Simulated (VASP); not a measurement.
# TaTi3 (I4/mmm) in VASP: further runs

The runs below take TaTi3 through single point, with PBEsol.

Program: VASP 6.6.1. These are calculated values, not measurements. Logs are shortened: lines on timing, memory, paths and dates and some standing lists are left out, and cuts for length are marked.

### 1 The cell of the first run

The structure is tetragonal, space group I4/mmm (No. 139). Conventional cell: a = 4.635 Å, b = 4.635 Å, c = 6.533 Å, α = 90.00°, β = 90.00°, γ = 90.00°. Within 3.7 Å of Ti (site symmetry -4m2) lie 10 Ti at 2.84 to 3.28 Å and 4 Ta at 2.84 Å. Ti (site symmetry 4/mmm) has 8 Ti at 2.84 Å and 6 Ta at 3.27 to 3.28 Å within 3.7 Å. Within 3.7 Å of Ta (site symmetry 4/mmm) lie 14 Ti at 2.84 to 3.28 Å.

### 2 Single point, PBEsol

Contents of INCAR:

```
SYSTEM = TaTi3
  PREC = Accurate
  ENCUT = 520
  EDIFF = 1E-6
  ISMEAR = -1
  SIGMA = 0.1
  LREAL = .False.
  LASPH = .True.
  NELM = 80
  ALGO = Normal
  ISIF = 2
  LWAVE = .False.
  LCHARG = .False.
  GGA = PS
  NBANDS = 32
```

Contents of KPOINTS:

```
regular mesh
0
Gamma
  9 9 9
  0 0 0
```

Contents of POSCAR:

```
TaTi3
1.0
    0.0000000000      3.2774164267      3.2665280000
    3.2774164267      0.0000000000      3.2665280000
    3.2774164267      3.2774164267      0.0000000000
Ti Ta
3 1
Direct
    0.2500000000      0.2500000000      0.2500000000
    0.7500000000      0.7500000000      0.7500000000
    0.5000000000      0.5000000000      0.5000000000
    0.0000000000      0.0000000000      0.0000000000
```

Potentials or basis: VASP PAW PBE potentials, release 64 (Ti_sv, Ta_pv).

Launch:

```
> cat potpaw_PBE.64/Ti_sv/POTCAR potpaw_PBE.64/Ta_pv/POTCAR > POTCAR
> mpirun -np 1 vasp_std > vasp.out
```

OUTCAR:

```text
SYSTEM = TaTi3
   PREC = Accurate
   ENCUT = 520
   EDIFF = 1E-6
   ISMEAR = -1
   LREAL = .False.
   LASPH = .True.
   NELM = 80
   ISIF = 2
   GGA = PS

 ion  position               nearest neighbor table
   1  0.250  0.250  0.250-   4 2.84   4 2.84   4 2.84   3 2.84   4 2.84   3 2.84   3 2.84   3 2.84

   2  0.750  0.750  0.750-   3 2.84   3 2.84   3 2.84   3 2.84   4 2.84   4 2.84   4 2.84   4 2.84

   3  0.500  0.500  0.500-   1 2.84   1 2.84   1 2.84   1 2.84   2 2.84   2 2.84   2 2.84   2 2.84

   4  0.000  0.000  0.000-   2 2.84   2 2.84   2 2.84   1 2.84   2 2.84   1 2.84   1 2.84   1 2.84

  LATTYP: Found a body centered tetragonal cell.
 ALAT       =     4.6349667602
 C/A-ratio  =     1.4095151784

  Lattice vectors:

 A1 = (   0.0000000000,  -3.2774164267,  -3.2665280000)
 A2 = (   0.0000000000,   3.2774164267,  -3.2665280000)
 A3 = (   3.2774164267,   0.0000000000,   3.2665280000)

Analysis of symmetry for initial positions (statically):
=====================================================================
 Subroutine PRICEL returns:
 Original cell was already a primitive cell.

 Routine SETGRP: Setting up the symmetry group for a
 body centered tetragonal supercell.

 Subroutine GETGRP returns: Found 16 space group operations
 (whereof 16 operations were pure point group operations)
 out of a pool of 16 trial point group operations.

The static configuration has the point symmetry D_4h.

Analysis of symmetry for dynamics (positions and initial velocities):
=====================================================================
 Subroutine PRICEL returns:
 Original cell was already a primitive cell.

 Routine SETGRP: Setting up the symmetry group for a
 body centered tetragonal supercell.

 Subroutine GETGRP returns: Found 16 space group operations
 (whereof 16 operations were pure point group operations)
 out of a pool of 16 trial point group operations.

The dynamic configuration has the point symmetry D_4h.

 Subroutine INISYM returns: Found 16 space group operations
 (whereof 16 operations are pure point group operations),
 and found     1 'primitive' translations

----------------------------------------------------------------------------------------

                                     Primitive cell

[... 90 lines left out ...]
   LSORBIT =      F    spin-orbit coupling
   LASPH  =      T    aspherical Exc in radial PAW
   ENCUT  =  520.0 eV  38.22 Ry    6.18 a.u.   8.60  8.60  8.62*2*pi/ulx,y,z
   NELM   =     80;   NELMIN=  2; NELMDL= -5     # of ELM steps
   EDIFF  = 0.1E-05   stopping-criterion for ELM
   LREAL  =      F    real-space projection
   EDIFFG = 0.1E-04   stopping-criterion for IOM
   NSW    =      0    number of steps for IOM
   IBRION =     -1    ionic relax: 0-MD 1-quasi-New 2-CG
   NFREE  =      0    steps in history (QN), initial steepest desc. (CG)
   ISIF   =      2    stress and relaxation
   ISYM   =      2    0-nonsym 1-usesym 2-fastsym
   POTIM  = 0.5000    time-step for ionic-motion
   TEBEG  =    0.0;   TEEND  =   0.0 temperature during run
   PSTRESS=    0.0 pullay stress
   NELECT =      47.0000    total number of electrons
   NUPDOWN=      -1.0000    fix difference up-down
   EMIN   =  10.00;   EMAX   =-10.00  energy-range for DOS
   EFERMI =   0.00;   METHOD = LEGACY
   ISMEAR =    -1;   SIGMA  =   0.10  broadening in eV -4-tet -1-fermi 0-gaus
   EFERMI_NEDOS =   21; number of points for ismear=-14 and -15
   IALGO  =     38    algorithm
   IMIX   =      4    mixing-type and parameters
     AMIX     =   0.40;   BMIX     =  1.00
     AMIX_MAG =   1.60;   BMIX_MAG =  1.00
  volume/ion in A,a.u.               =      17.54       118.39
  Fermi-wavevector in a.u.,A,eV,Ry     =   1.432345  2.706739 27.913870  2.051612
  Thomas-Fermi vector in A             =   2.551982
   LORBIT       =      0    0 simple, 1 ext, 2 COOP (PROOUT), +10 PAW based schemes
   GGA     = PS    functional components
   LHFCALC =     F    Hartree Fock is set to
   AEXX    =    0.0000 exact exchange contribution
   IVDW    =     0    specifies the selected vdW correction
   LEPSILON=     F    determine dielectric tensor
   LRPA    =     F    only Hartree local field effects (RPA)
 non-spin polarized calculation
  energy-cutoff  :      520.00
  volume of cell :       70.17
 maximum number of plane-waves:      1909
   NGX = 17   NGY = 17   NGZ = 17

 number of electron      46.9999987 magnetization

 Free energy of the ion-electron system (eV)
  ---------------------------------------------------
  ext. energy  EPLUGINS =         0.00000000
  ---------------------------------------------------
  free energy    TOTEN  =       -37.28985734 eV

  energy without entropy =      -37.01583275  energy(sigma->0) =      -37.15284505

 E-fermi :   7.2812     XC(G=0): -11.9206

 val. band max:        7.2739186820   @ k =  -0.3333   0.4444   0.2222
 cond. band min:       7.2849690796   @ k =  -0.4444   0.2222   0.0000
 fundamental gap:      0.0110503976
 Fermi energy:         7.2812052677

 k-point     1 :       0.0000    0.0000    0.0000
  band No.  band energies     occupation
      1     -49.0692      2.00000
      2     -48.7846      2.00000
      3     -48.7781      2.00000
      4     -26.4108      2.00000
      5     -26.4108      2.00000
      6     -26.4101      2.00000
[... 829 lines left out ...]
     31       9.9111      0.00000
     32      10.0361      0.00000

 [... further k-points ...]

------------------------ aborting loop because EDIFF is reached ----------------------------------------

  FORCE on cell =-STRESS in cart. coord.  units (eV):
  Direction    XX          YY          ZZ          XY          YZ          ZX
  --------------------------------------------------------------------------------------
  -------------------------------------------------------------------------------------
  Total       -2.6250751     -2.6250751     -2.6073802      0.0000000     -0.0000000      0.0000000
  in kB      -59.9339195    -59.9339195    -59.5299211      0.0000000     -0.0000000      0.0000000
  external PRESSURE =     -59.7992534 kB  Pullay stress =       0.0000000 kB

 VOLUME and BASIS-vectors are now :
 -----------------------------------------------------------------------------
  energy-cutoff  :      520.00
  volume of cell :       70.17
      direct lattice vectors                 reciprocal lattice vectors
     0.000000000  3.277416427  3.266528000    -0.152559191  0.152559191  0.153067722
     3.277416427  0.000000000  3.266528000     0.152559191 -0.152559191  0.153067722
     3.277416427  3.277416427  0.000000000     0.152559191  0.152559191 -0.153067722

 POSITION                                       TOTAL-FORCE (eV/Angst)
 -----------------------------------------------------------------------------------
      1.63871      1.63871      1.63326         0.000000      0.000000     -0.000000
      4.91612      4.91612      4.89979        -0.000000     -0.000000      0.000000
      3.27742      3.27742      3.26653         0.000000     -0.000000      0.000000
      0.00000      0.00000      0.00000         0.000000     -0.000000      0.000000
 -----------------------------------------------------------------------------------
    total drift:                                0.000000      0.000000      0.000000

  FREE ENERGIE OF THE ION-ELECTRON SYSTEM (eV)
  ---------------------------------------------------
  free  energy   TOTEN  =       -37.2898573425 eV

  energy  without entropy=      -37.0158327529  energy(sigma->0) =      -37.15284505
```

Wall time 4 min (1 thread of AMD EPYC 7R43 (Zen 3), shared host); peak memory 0.27 GiB.

Results:

```
Free energy            : -37.2899 eV
Pressure               : -6.0 GPa
Band gap on the k mesh : zero (an odd number of electrons rules out a gap without spin polarisation)
```

Caveat: the cell stands under tension; the PAW data sets were made with another functional, which shifts forces and pressure a little; spin-orbit coupling is left out, which moves the levels of the heavy elements.

### 3 Single point, PBEsol

This run uses another cell than the first one, of 17.66 Å³/atom.

Contents of INCAR:

```
SYSTEM = TaTi3
ALGO     = Normal         ! electronic algorithm
EDIFF    = 1E-7           ! SCF threshold, eV
ENCUT    = 520            ! plane-wave cutoff, eV
GGA      = PS             ! functional
ISIF     = 2              ! what is computed and relaxed
ISMEAR   = -1             ! smearing method
LASPH    = .True.         ! aspherical terms in the spheres
LCHARG   = .False.        ! write CHGCAR
LREAL    = .False.        ! projectors in reciprocal space
LWAVE    = .False.        ! write WAVECAR
NBANDS   = 32             ! bands
NELM     = 60             ! most SCF steps
PREC     = Accurate       ! precision mode
SIGMA    = 0.1            ! smearing width, eV
```

Contents of KPOINTS:

```
k-points
0
Gamma
  9 9 9
  0 0 0
```

Contents of POSCAR:

```
TaTi3
1.0
    0.0000000000      3.2883048533      3.2665280000
    3.2883048533      0.0000000000      3.2665280000
    3.2883048533      3.2883048533      0.0000000000
Ti Ta
3 1
Direct
    0.2500000000      0.2500000000      0.2500000000
    0.7500000000      0.7500000000      0.7500000000
    0.5000000000      0.5000000000      0.5000000000
    0.0000000000      0.0000000000      0.0000000000
```

Potentials or basis: VASP PAW PBE potentials, release 64 (Ti_sv, Ta_pv).

Launch:

```
> cat potpaw_PBE.64/Ti_sv/POTCAR potpaw_PBE.64/Ta_pv/POTCAR > POTCAR
> mpirun -np 1 vasp_std > vasp.out
```

OUTCAR:

```text
SYSTEM = TaTi3
   EDIFF = 1E-7
   ENCUT = 520
   GGA = PS
   ISIF = 2
   ISMEAR = -1
   LASPH = .True.
   LREAL = .False.
   NELM = 60
   PREC = Accurate

 ion  position               nearest neighbor table
   1  0.250  0.250  0.250-   4 2.84   4 2.84   3 2.84   4 2.84   3 2.84   3 2.84   4 2.84   3 2.84

   2  0.750  0.750  0.750-   3 2.84   3 2.84   3 2.84   4 2.84   4 2.84   4 2.84   3 2.84   4 2.84

   3  0.500  0.500  0.500-   1 2.84   1 2.84   1 2.84   2 2.84   2 2.84   2 2.84   1 2.84   2 2.84

   4  0.000  0.000  0.000-   2 2.84   2 2.84   1 2.84   2 2.84   1 2.84   1 2.84   2 2.84   1 2.84

  LATTYP: Found a body centered tetragonal cell.
 ALAT       =     4.6503653208
 C/A-ratio  =     1.4048479097

  Lattice vectors:

 A1 = (   0.0000000000,  -3.2883048533,  -3.2665280000)
 A2 = (   0.0000000000,   3.2883048533,  -3.2665280000)
 A3 = (   3.2883048533,   0.0000000000,   3.2665280000)

Analysis of symmetry for initial positions (statically):
=====================================================================
 Subroutine PRICEL returns:
 Original cell was already a primitive cell.

 Routine SETGRP: Setting up the symmetry group for a
 body centered tetragonal supercell.

 Subroutine GETGRP returns: Found 16 space group operations
 (whereof 16 operations were pure point group operations)
 out of a pool of 16 trial point group operations.

The static configuration has the point symmetry D_4h.

Analysis of symmetry for dynamics (positions and initial velocities):
=====================================================================
 Subroutine PRICEL returns:
 Original cell was already a primitive cell.

 Routine SETGRP: Setting up the symmetry group for a
 body centered tetragonal supercell.

 Subroutine GETGRP returns: Found 16 space group operations
 (whereof 16 operations were pure point group operations)
[... 121 lines left out ...]
   ISMEAR =    -1;   SIGMA  =   0.10  broadening in eV -4-tet -1-fermi 0-gaus
   EFERMI_NEDOS =   21; number of points for ismear=-14 and -15
   IALGO  =     38    algorithm
   IMIX   =      4    mixing-type and parameters
     AMIX     =   0.40;   BMIX     =  1.00
     AMIX_MAG =   1.60;   BMIX_MAG =  1.00
  volume/ion in A,a.u.               =      17.66       119.18
  Fermi-wavevector in a.u.,A,eV,Ry     =   1.429181  2.700761 27.790698  2.042559
  Thomas-Fermi vector in A             =   2.549163
   LORBIT       =      0    0 simple, 1 ext, 2 COOP (PROOUT), +10 PAW based schemes
   GGA     = PS    functional components
   LHFCALC =     F    Hartree Fock is set to
   AEXX    =    0.0000 exact exchange contribution
   IVDW    =     0    specifies the selected vdW correction
   LEPSILON=     F    determine dielectric tensor
   LRPA    =     F    only Hartree local field effects (RPA)
 non-spin polarized calculation
  energy-cutoff  :      520.00
  volume of cell :       70.64
 maximum number of plane-waves:      1916
   NGX = 17   NGY = 17   NGZ = 17

 number of electron      46.9999987 magnetization

 Free energy of the ion-electron system (eV)
  ---------------------------------------------------
  ext. energy  EPLUGINS =         0.00000000
  ---------------------------------------------------
  free energy    TOTEN  =       -37.27148479 eV

  energy without entropy =      -36.99521602  energy(sigma->0) =      -37.13335041

 E-fermi :   7.2166     XC(G=0): -11.8883

 val. band max:        7.2028687846   @ k =  -0.3333   0.2222   0.0000
 cond. band min:       7.2179320188   @ k =  -0.4444   0.2222   0.0000
 fundamental gap:      0.0150632341
 Fermi energy:         7.2165902453

 k-point     1 :       0.0000    0.0000    0.0000
  band No.  band energies     occupation
      1     -49.1500      2.00000
      2     -48.8669      2.00000
      3     -48.8601      2.00000
      4     -26.4894      2.00000
      5     -26.4894      2.00000
      6     -26.4881      2.00000
[... 829 lines left out ...]
     31       9.8168      0.00000
     32       9.9349      0.00000

 [... further k-points ...]

------------------------ aborting loop because EDIFF is reached ----------------------------------------

  FORCE on cell =-STRESS in cart. coord.  units (eV):
  Direction    XX          YY          ZZ          XY          YZ          ZX
  --------------------------------------------------------------------------------------
  -------------------------------------------------------------------------------------
  Total       -2.9715737     -2.9715737     -2.9389604      0.0000000     -0.0000000      0.0000000
  in kB      -67.3963795    -67.3963795    -66.6566961      0.0000000     -0.0000000      0.0000000
  external PRESSURE =     -67.1498183 kB  Pullay stress =       0.0000000 kB

 VOLUME and BASIS-vectors are now :
 -----------------------------------------------------------------------------
  energy-cutoff  :      520.00
  volume of cell :       70.64
      direct lattice vectors                 reciprocal lattice vectors
     0.000000000  3.288304853  3.266528000    -0.152054029  0.152054029  0.153067722
     3.288304853  0.000000000  3.266528000     0.152054029 -0.152054029  0.153067722
     3.288304853  3.288304853  0.000000000     0.152054029  0.152054029 -0.153067722

 POSITION                                       TOTAL-FORCE (eV/Angst)
 -----------------------------------------------------------------------------------
      1.64415      1.64415      1.63326        -0.000000     -0.000000     -0.000000
      4.93246      4.93246      4.89979        -0.000000      0.000000      0.000000
      3.28830      3.28830      3.26653         0.000000     -0.000000     -0.000000
      0.00000      0.00000      0.00000         0.000000     -0.000000     -0.000000
 -----------------------------------------------------------------------------------
    total drift:                                0.000000      0.000000      0.000000

  FREE ENERGIE OF THE ION-ELECTRON SYSTEM (eV)
  ---------------------------------------------------
  free  energy   TOTEN  =       -37.2714847922 eV

  energy  without entropy=      -36.9952160185  energy(sigma->0) =      -37.13335041
```

stdout:

```text
POSCAR found type information on POSCAR TiTa
 POSCAR found :  2 types and       4 ions
 scaLAPACK will be used
 -----------------------------------------------------------------------------
|                                                                             |
|                                                                             |
|     You enforced a specific xc type in the INCAR file but a different       |
|     I HOPE YOU KNOW WHAT YOU ARE DOING!                                     |
|                                                                             |
 -----------------------------------------------------------------------------

 LDA part: xc-table for (Slater+PW92), standard interpolation
 POSCAR, INCAR and KPOINTS ok, starting setup
 FFT: planning ... GRIDC
 FFT: planning ... GRID_SOFT
 FFT: planning ... GRID
 WAVECAR not read
 entering main loop
```

It took 4.4 min on 1 thread of AMD EPYC 7R43 (Zen 3), shared host; peak memory 0.26 GiB.

Results:

- Free energy: -37.2715 eV
- Pressure: -6.7 GPa
- Band gap on the k mesh: zero (an odd number of electrons rules out a gap without spin polarisation)

Levels at points of the mesh, in eV from the Fermi level:
```tsv
k point	band 19	band 20	band 21	band 22	band 23	band 24	band 25	band 26	band 27	band 28
(0.00, 0.00, 0.00)	-1.09	-1.09	-1.06	-0.51	-0.51	-0.48	0.89	0.94	0.94	2.72
```

Caveat: the cell stands under tension; the PAW data sets were made with another functional, which shifts forces and pressure a little; spin-orbit coupling is left out, which moves the levels of the heavy elements.
